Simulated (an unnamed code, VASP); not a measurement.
# Cross-check of SiO2 (P3_121) between VASP and the unnamed code

Aim: how closely do two programs agree when they are given the same cell, functional and k mesh? Of the first pair: The structure shown is the start of the unnamed-code relaxation below; VASP solves that cell, so the two are compared at the walk's first step.

Main program and level: unnamed code; plane waves, with VASP 6.6.1 beside it; HSE06 form with 40 % exact exchange, screening 0.20787 1/A.

## (1) Starting point

The cell holds 54 atoms: 18 Si and 36 O. Its edges and angles: a = 4.948 Å, b = 14.843 Å, c = 10.882 Å, α = 90.0°, β = 90.0°, γ = 120.0°.

## (2) the unnamed code: relaxation, HSE06 form with 40 % exact exchange, screening 0.20787 1/A

The unnamed code runs on its default PAW (the set named soft_2) files.

The two programs are compared at the cell with which this relaxation starts, whose forces are those of its first step.

File input.yaml:

```yaml
crystal:
  lattice:
    - [4.947734125, 0.0, 0.0]
    - [-7.42160119, 12.85459033, 0.0]
    - [0.0, 0.0, 10.8819685]
  atoms:
    - { symbol: Si, position: [0.529679, 0.1765596666667, 0.0] }
    - { symbol: Si, position: [0.0, 0.1567736666667, 0.3333335] }
    - { symbol: Si, position: [0.470321, 0.0, 0.1666665] }
    - { symbol: O, position: [0.266981, 0.137505, 0.392748] }
    - { symbol: O, position: [0.587485, 0.284822, 0.0594145] }
    - { symbol: O, position: [0.145534, 0.2443396666667, 0.2260815] }
    - { symbol: O, position: [0.412515, 0.08899366666667, 0.107252] }
    - { symbol: O, position: [0.733019, 0.04851133333333, 0.2739185] }
    - { symbol: O, position: [0.854466, 0.1958283333333, 0.4405855] }
    - { symbol: Si, position: [0.529679, 0.1765596666667, 0.5] }
    - { symbol: Si, position: [0.0, 0.1567736666667, 0.8333335] }
    - { symbol: Si, position: [0.470321, 0.0, 0.6666665] }
    - { symbol: O, position: [0.266981, 0.137505, 0.892748] }
    - { symbol: O, position: [0.587485, 0.284822, 0.5594145] }
    - { symbol: O, position: [0.145534, 0.2443396666667, 0.7260815] }
    - { symbol: O, position: [0.412515, 0.08899366666667, 0.607252] }
    - { symbol: O, position: [0.733019, 0.04851133333333, 0.7739185] }
    - { symbol: O, position: [0.854466, 0.1958283333333, 0.9405855] }
    - { symbol: Si, position: [0.529679, 0.509893, 0.0] }
    - { symbol: Si, position: [0.0, 0.490107, 0.3333335] }
    - { symbol: Si, position: [0.470321, 0.3333333333333, 0.1666665] }
    - { symbol: O, position: [0.266981, 0.4708383333333, 0.392748] }
    - { symbol: O, position: [0.587485, 0.6181553333333, 0.0594145] }
    - { symbol: O, position: [0.145534, 0.577673, 0.2260815] }
    - { symbol: O, position: [0.412515, 0.422327, 0.107252] }
    - { symbol: O, position: [0.733019, 0.3818446666667, 0.2739185] }
    - { symbol: O, position: [0.854466, 0.5291616666667, 0.4405855] }
    - { symbol: Si, position: [0.529679, 0.509893, 0.5] }
    - { symbol: Si, position: [0.0, 0.490107, 0.8333335] }
    - { symbol: Si, position: [0.470321, 0.3333333333333, 0.6666665] }
    - { symbol: O, position: [0.266981, 0.4708383333333, 0.892748] }
    - { symbol: O, position: [0.587485, 0.6181553333333, 0.5594145] }
    - { symbol: O, position: [0.145534, 0.577673, 0.7260815] }
    - { symbol: O, position: [0.412515, 0.422327, 0.607252] }
    - { symbol: O, position: [0.733019, 0.3818446666667, 0.7739185] }
    - { symbol: O, position: [0.854466, 0.5291616666667, 0.9405855] }
    - { symbol: Si, position: [0.529679, 0.8432263333333, 0.0] }
    - { symbol: Si, position: [0.0, 0.8234403333333, 0.3333335] }
    - { symbol: Si, position: [0.470321, 0.6666666666667, 0.1666665] }
    - { symbol: O, position: [0.266981, 0.8041716666667, 0.392748] }
    - { symbol: O, position: [0.587485, 0.9514886666667, 0.0594145] }
    - { symbol: O, position: [0.145534, 0.9110063333333, 0.2260815] }
    - { symbol: O, position: [0.412515, 0.7556603333333, 0.107252] }
    - { symbol: O, position: [0.733019, 0.715178, 0.2739185] }
    - { symbol: O, position: [0.854466, 0.862495, 0.4405855] }
    - { symbol: Si, position: [0.529679, 0.8432263333333, 0.5] }
    - { symbol: Si, position: [0.0, 0.8234403333333, 0.8333335] }
    - { symbol: Si, position: [0.470321, 0.6666666666667, 0.6666665] }
    - { symbol: O, position: [0.266981, 0.8041716666667, 0.892748] }
    - { symbol: O, position: [0.587485, 0.9514886666667, 0.5594145] }
    - { symbol: O, position: [0.145534, 0.9110063333333, 0.7260815] }
    - { symbol: O, position: [0.412515, 0.7556603333333, 0.607252] }
    - { symbol: O, position: [0.733019, 0.715178, 0.7739185] }
    - { symbol: O, position: [0.854466, 0.862495, 0.9405855] }
basis:
  ecutwfc: 420.0
  ecutrho_ratio: 4
  xc_grid: 2
  fft_grid_basis: typed
  precision: f64
kpoints:
  mp_grid: { grid: [2, 1, 1] }
hamiltonian:
  xc:
    exchange: pbe
    correlation: pbe
    exx: { coeff: 0.4, omega: 0.2078698737088 }
  pseudopotentials: { kind: paw }
scf:
  max_iter: 60
  occupations: { method: fermi_dirac, width: 0.01 }
relax:
  f_tol: 0.03
  max_steps: 45
output:
  forces: true
checkpoint:
  write: "../host.hrelax.run"
  compress: false
  write_wavefunctions: true
  write_every: 100000
```

The run is started by

```console
> dft run input.yaml --threads 10 --pin off --max-ram 65945MiB --backend cuda --events-out ev --progress --plain --runs-dir out
```

Numbers of over 12 decimals in the logs are rounded to 6 here.

What it wrote:

```text
Warning: the atoms were moved onto the symmetric positions of the space group found under crystal.symmetry.tolerance 1.0e-5 (fractional; no operation is sought that the atoms, as they stand in a round, miss by more than twice it, and no atom is moved by as much as it), and the run uses the moved positions. Before a round's move an operation carried an atom to 3.63e-6 Å from where it should land, the largest such dist [...]
[...]
atom  48  Si    -0.02948455    -0.00488936    -0.00295627
  atom  49  O      0.00031968     0.02042358    -0.00082905
  atom  50  O     -0.01694987    -0.00762797    -0.00159130
  atom  51  O      0.01703682    -0.01265286     0.00078371
  atom  52  O      0.01680294     0.00907276     0.00262921
  atom  53  O     -0.01384499     0.00900880     0.00471974
  atom  54  O      0.00232455    -0.01864857     0.00056509
  max |Σ_I F_I| component: 7.82e-5 eV/Å
--- Band table (eV) ---
  k-point 0: bands = ["-21.7544", "-21.4350", "-21.4350", "-21.2569", "-21.2562", "-21.1942", "-21.1942", "-20.9176", "-20.9176", "-20.4954", "-20.4954", "-20.1151", "-20.1145", "-20.0795", "-20.0795", "-19.9138", "-19.9138", "-19.4788", "-19.4788", "-19.4736", "-19.4736", "-19.4389", "-19.4359", "-19.4359", "-19.4272", "-19.4259", "-19.4259", "-19.4226", "-19.4224", "-19.4199", "-19.4199", "-19.4151", "-19.4151", "- [...]
  k-point 1: bands = ["-21.2407", "-21.2407", "-21.2339", "-21.1721", "-21.1660", "-21.1660", "-20.7231", "-20.7175", "-20.7175", "-20.7035", "-20.7035", "-20.6942", "-20.1861", "-20.1577", "-20.1577", "-20.0891", "-20.0891", "-20.0688", "-19.4981", "-19.4936", "-19.4936", "-19.4795", "-19.4777", "-19.4777", "-19.4469", "-19.4443", "-19.4443", "-19.4367", "-19.4367", "-19.4328", "-19.4328", "-19.4327", "-19.4284", "- [...]
  guard bands above this table: 18 of the run's 198 bands. The solve was not asked for them (output.publish_guard_bands: true or output.eigenvalues: true publishes all)
--- Relaxed structure (5 steps of the walk, 5 accepted, 0 SCFs on fresh bases) ---
  F+E_penalty+E_count = -31944.64071281 eV   max|allowed force component| = 2.948e-2 eV/Å
  atoms:
    - { symbol: Si, position: [0.523909, 0.174646, -2.1766383389866374e-5] }
    - { symbol: Si, position: [-6.821557873579187e-5, 0.158681, 0.333359] }
    - { symbol: Si, position: [0.476178, 6.02364055432144e-6, 0.166668] }
    - { symbol: O, position: [0.256309, 0.138427, 0.397442] }
    - { symbol: O, position: [0.584356, 0.280348, 0.063991] }
    - { symbol: O, position: [0.159110, 0.247742, 0.230670] }
    - { symbol: O, position: [0.415912, 0.085599, 0.102659] }
    - { symbol: O, position: [0.743282, 0.052988, 0.269340] }
    - { symbol: O, position: [0.841011, 0.194896, 0.435893] }
    - { symbol: Si, position: [0.523909, 0.174646, 0.499978] }
    - { symbol: Si, position: [-6.821557873579187e-5, 0.158681, 0.833359] }
    - { symbol: Si, position: [0.476178, 6.02364055432144e-6, 0.666668] }
    - { symbol: O, position: [0.256309, 0.138427, 0.897442] }
    - { symbol: O, position: [0.584356, 0.280348, 0.563991] }
    - { symbol: O, position: [0.159110, 0.247742, 0.730670] }
    - { symbol: O, position: [0.415912, 0.085599, 0.602659] }
    - { symbol: O, position: [0.743282, 0.052988, 0.769340] }
    - { symbol: O, position: [0.841011, 0.194896, 0.935893] }
    - { symbol: Si, position: [0.523909, 0.507979, -2.1766383389866374e-5] }
    - { symbol: Si, position: [-6.821557873559758e-5, 0.492015, 0.333359] }
    - { symbol: Si, position: [0.476178, 0.333339, 0.166668] }
    - { symbol: O, position: [0.256309, 0.471760, 0.397442] }
    - { symbol: O, position: [0.584356, 0.613681, 0.063991] }
    - { symbol: O, position: [0.159110, 0.581075, 0.230670] }
    - { symbol: O, position: [0.415912, 0.418933, 0.102659] }
    - { symbol: O, position: [0.743282, 0.386322, 0.269340] }
    - { symbol: O, position: [0.841011, 0.528229, 0.435893] }
    - { symbol: Si, position: [0.523909, 0.507979, 0.499978] }
    - { symbol: Si, position: [-6.821557873559758e-5, 0.492015, 0.833359] }
    - { symbol: Si, position: [0.476178, 0.333339, 0.666668] }
    - { symbol: O, position: [0.256309, 0.471760, 0.897442] }
    - { symbol: O, position: [0.584356, 0.613681, 0.563991] }
    - { symbol: O, position: [0.159110, 0.581075, 0.730670] }
    - { symbol: O, position: [0.415912, 0.418933, 0.602659] }
    - { symbol: O, position: [0.743282, 0.386322, 0.769340] }
    - { symbol: O, position: [0.841011, 0.528229, 0.935893] }
    - { symbol: Si, position: [0.523909, 0.841312, -2.1766383389866374e-5] }
    - { symbol: Si, position: [-6.82155787357086e-5, 0.825348, 0.333359] }
    - { symbol: Si, position: [0.476178, 0.666673, 0.166668] }
[...]
- { symbol: O, position: [0.743282, 0.719655, 0.269340] }
    - { symbol: O, position: [0.841011, 0.861562, 0.435893] }
    - { symbol: Si, position: [0.523909, 0.841312, 0.499978] }
    - { symbol: Si, position: [-6.82155787357086e-5, 0.825348, 0.833359] }
    - { symbol: Si, position: [0.476178, 0.666673, 0.666668] }
    - { symbol: O, position: [0.256309, 0.805094, 0.897442] }
    - { symbol: O, position: [0.584356, 0.947015, 0.563991] }
    - { symbol: O, position: [0.159110, 0.914409, 0.730670] }
    - { symbol: O, position: [0.415912, 0.752266, 0.602659] }
    - { symbol: O, position: [0.743282, 0.719655, 0.769340] }
    - { symbol: O, position: [0.841011, 0.861562, 0.935893] }
```

Wall time 19 s (1 × NVIDIA H100 80GB HBM3 with 10 threads of AMD EPYC 7R13 (Zen 3), shared host); peak memory 1.9 GiB.

## (3) VASP: single point, HSE06 form with 40 % exact exchange, screening 0.20787 1/A, start cell, pair 1

The same cell, functional, mesh and smearing now go to VASP, with its own data sets.

Lines of VASP's logs that name or quote its potential files are left out.

The run reads the wave functions of an earlier VASP run, which isn't shown here.

File INCAR:

```
SYSTEM = SiO2
PREC = Accurate
ENCUT = 520
EDIFF = 1E-06
NELM = 100
ISMEAR = -1
SIGMA = 0.01
LREAL = Auto
ALGO = Normal
LHFCALC = .TRUE.
AEXX = 0.4
GGA = PE
HFSCREEN = 0.2078698737
LASPH = .TRUE.
NBANDS = 181
PRECFOCK = Fast
LORBIT = 11
LWAVE = .FALSE.
LCHARG = .FALSE.
ISIF = 2
```

File POSCAR:

```
SiO2
1.0
    4.9477341250      0.0000000000      0.0000000000
   -7.4216011900     12.8545903300      0.0000000000
    0.0000000000      0.0000000000     10.8819685000
Si O
18 36
Direct
    0.5296788914      0.1765596524      0.9999999081
    0.9999998952      0.1567736465      0.3333334405
    0.4703209472      0.0000000000      0.1666666284
    0.5296788914      0.1765596524      0.4999998851
    0.9999998952      0.1567736465      0.8333334176
    0.4703209472      0.0000000000      0.6666666973
    0.5296789691      0.5098930290      0.9999999081
    0.9999999729      0.4901070231      0.3333334405
    0.4703209082      0.3333332988      0.1666666284
    0.5296789691      0.5098930290      0.4999998851
    0.9999999729      0.4901070231      0.8333334176
    0.4703209082      0.3333332988      0.6666666973
    0.5296789302      0.8432263279      0.9999999081
    0.9999999340      0.8234403220      0.3333334405
    0.4703209860      0.6666666755      0.1666666284
    0.5296789302      0.8432263279      0.4999998851
    0.9999999340      0.8234403220      0.8333334176
    0.4703209860      0.6666666755      0.6666666973
    0.2669810023      0.1375049655      0.3927478746
    0.5874849269      0.2848219901      0.0594147098
    0.1455339677      0.2443396421      0.2260814300
    0.4125149771      0.0889936568      0.1072519186
    0.7330188921      0.0485113087      0.2739186389
    0.8544660414      0.1958283333      0.4405854511
    0.2669810023      0.1375049655      0.8927479435
    0.5874849269      0.2848219901      0.5594146868
    0.1455339677      0.2443396421      0.7260814071
    0.4125149771      0.0889936568      0.6072518956
    0.7330188921      0.0485113087      0.7739187078
    0.8544660414      0.1958283333      0.9405854281
    0.2669810800      0.4708383422      0.3927478746
    0.5874850047      0.6181553668      0.0594147098
    0.1455340454      0.5776730187      0.2260814300
    0.4125150548      0.4223270334      0.1072519186
    0.7330189698      0.3818446854      0.2739186389
    0.8544660025      0.5291616322      0.4405854511
    0.2669810800      0.4708383422      0.8927479435
    0.5874850047      0.6181553668      0.5594146868
    0.1455340454      0.5776730187      0.7260814071
    0.4125150548      0.4223270334      0.6072518956
    0.7330189698      0.3818446854      0.7739187078
    0.8544660025      0.5291616322      0.9405854281
    0.2669810411      0.8041716410      0.3927478746
    0.5874849657      0.9514886656      0.0594147098
    0.1455340065      0.9110063175      0.2260814300
    0.4125150159      0.7556603323      0.1072519186
    0.7330189309      0.7151779842      0.2739186389
    0.8544660802      0.8624950088      0.4405854511
    0.2669810411      0.8041716410      0.8927479435
    0.5874849657      0.9514886656      0.5594146868
    0.1455340065      0.9110063175      0.7260814071
    0.4125150159      0.7556603323      0.6072518956
    0.7330189309      0.7151779842      0.7739187078
    0.8544660802      0.8624950088      0.9405854281
```

File KPOINTS:

```
Automatic mesh
0
Gamma
2 1 1
0 0 0
```

Potentials, in the order of the species: Si and O (PBE family, release 64).

The run is started by

```console
> export OMP_NUM_THREADS=3
> mpirun -np 1 vasp_std
```

What it wrote:

```text
[banner, memory and clock lines left out]
running    1 mpi-ranks, on    1 nodes
[...]
Offloading initialized ...    1 GPUs detected
[...]
LDA part: xc-table for (Slater+PW92), standard interpolation
|                                                                             |
|           W    W    AA    RRRRR   N    N  II  N    N   GGGG   !!!           |
|           W    W   A  A   R    R  NN   N  II  NN   N  G    G  !!!           |
|           W    W  A    A  R    R  N N  N  II  N N  N  G       !!!           |
|           W WW W  AAAAAA  RRRRR   N  N N  II  N  N N  G  GGG   !            |
|           WW  WW  A    A  R   R   N   NN  II  N   NN  G    G                |
|           W    W  A    A  R    R  N    N  II  N    N   GGGG   !!!           |
|                                                                             |
|     Your reciprocal lattice and k-lattice belong to different lattice       |
|     classes:                                                                |
|                                                                             |
[...]
|        whereas your k-lattice is simple monoclinic.                         |
|                                                                             |
|     Results are often still useful ...                                      |
|                                                                             |

 found WAVECAR, reading the header
 POSCAR, INCAR and KPOINTS ok, starting setup
[...]
reading WAVECAR
 the WAVECAR file was read successfully
 initial charge from wavefunction
 entering main loop
       N       E                     dE             d eps       ncg     rms          rms(c)
DAV:   1    -0.584410460144E+03   -0.58441E+03   -0.21144E+01   808   0.139E+01    0.221E+01
DAV:   2    -0.584700105819E+03   -0.28965E+00   -0.10109E+00   832   0.234E+00    0.170E+01
DAV:   3    -0.584621461463E+03    0.78644E-01   -0.59713E-02   816   0.590E-01    0.103E+01
DAV:   4    -0.584599986719E+03    0.21475E-01   -0.38932E-02   811   0.417E-01    0.589E+00
[...]
DAV:  10    -0.584592371322E+03    0.11687E-04   -0.13206E-05   832   0.101E-02    0.189E-01
DAV:  11    -0.584592370056E+03    0.12661E-05   -0.39090E-06   675   0.603E-03    0.107E-01
DAV:  12    -0.584592370821E+03   -0.76459E-06   -0.13725E-06   523   0.424E-03
   1 F= -.58459237E+03 E0= -.58459237E+03  d E =-.869051E-15
```

Parts of OUTCAR (step 3):

```text
  Total      -25.0863761    -24.3397522    -24.9204630      0.0000000      0.0528170     -0.0000000
  in kB      -58.0732928    -56.3449082    -57.6892151      0.0000000      0.1222679     -0.0000000
  external PRESSURE =     -57.3691387 kB  Pullay stress =       0.0000000 kB

 POSITION                                       TOTAL-FORCE (eV/Angst)
 -----------------------------------------------------------------------------------
      1.31035      2.26960     10.88197         0.022029      0.034537     -0.001177
      3.78422      2.01526      3.62732         0.022029     -0.034537      0.001177
      2.32702      0.00000      1.81366        -0.037908      0.000000      0.000000
      1.31035      2.26960      5.44098         0.022029      0.034537     -0.001177
      3.78422      2.01526      9.06831         0.022029     -0.034537      0.001177
      2.32702      0.00000      7.25465        -0.037908      0.000000      0.000000
     -1.16351      6.55447     10.88197         0.022029      0.034537     -0.001177
      1.31036      6.30012      3.62732         0.022029     -0.034537      0.001177
     -0.14684      4.28486      1.81366        -0.037908      0.000000      0.000000
     -1.16351      6.55447      5.44098         0.022029      0.034537     -0.001177
      1.31036      6.30012      9.06831         0.022029     -0.034537      0.001177
     -0.14684      4.28486      7.25465        -0.037908      0.000000      0.000000
     -3.63738     10.83933     10.88197         0.022029      0.034537     -0.001177
     -1.16351     10.58499      3.62732         0.022029     -0.034537      0.001177
[...]
-----------------------------------------------------------------------------------
    total drift:                               -0.020998      0.000760     -0.002293

  FREE ENERGIE OF THE ION-ELECTRON SYSTEM (eV)
  ---------------------------------------------------
  free  energy   TOTEN  =      -584.5923708210 eV

  energy  without entropy=     -584.5923708210  energy(sigma->0) =     -584.59237082

[... 3 further parts left out ...]
[key lines of the parts left out:]
E-fermi :  -0.9117
```

The run ends at a pressure of -5.74 GPa, with forces up to 0.47 eV/Å.

## (4) Side by side

Known differences besides the potentials themselves: exact exchange at q = 0 is treated differently, which shows on coarse meshes; VASP keeps PBE cores, the unnamed code makes them for the functional; the cutoff is 420 eV in the unnamed code and 520 eV in VASP (PREC = Accurate, projectors in real space); VASP takes a coarser grid for exact exchange (PRECFOCK = Fast). Total energies have different zeros and are not compared.

Forces on 7 of the 54 atoms, those with the largest forces and the largest differences (eV/Å; atoms numbered as in POSCAR):

```
atom       unnamed x, y, z          VASP x, y, z
 O21  0.385, -0.016, 0.215  0.411, -0.020, 0.230
 O22  0.385, 0.016, -0.215  0.411, 0.020, -0.230
 O27  0.385, -0.016, 0.215  0.411, -0.020, 0.230
 O28  0.385, 0.016, -0.215  0.411, 0.020, -0.230
 O34  0.385, 0.016, -0.215  0.411, 0.020, -0.230
 O39  0.385, -0.016, 0.215  0.411, -0.020, 0.230
 O40  0.385, 0.016, -0.215  0.411, 0.020, -0.230
```

The forces differ by 16 meV/Å r.m.s., which is 7.0 % of the r.m.s. force of 0.222 eV/Å (both taken over all components). VASP's last cycles still show a density residual of 1e-02, so its state may not be settled.

## (5) the unnamed code: relaxation, HSE06 form with 40 % exact exchange, screening 0.20787 1/A

This run makes the geometry at which the two programs are then compared.

The structure compared here is the end of the unnamed-code relaxation.

This is the run of step 2 again, met here at its other cell.

(Continued in part 2 of 2.)

[Lines on the potential files, build, host, timing and source positions are cut from VASP's logs without a mark.]

[Logs are printed without paths, hosts, clocks, repeated set-up lines and the standing remarks that a program may print on its own settings, such as how far it seeks lower states.]

[Hosts, paths, dates, database ids (printed as entryN), source tags and the programs' standing remarks are cut or masked in the printed files.]

[VASP runs that did not converge can be left out without a line of their own.]
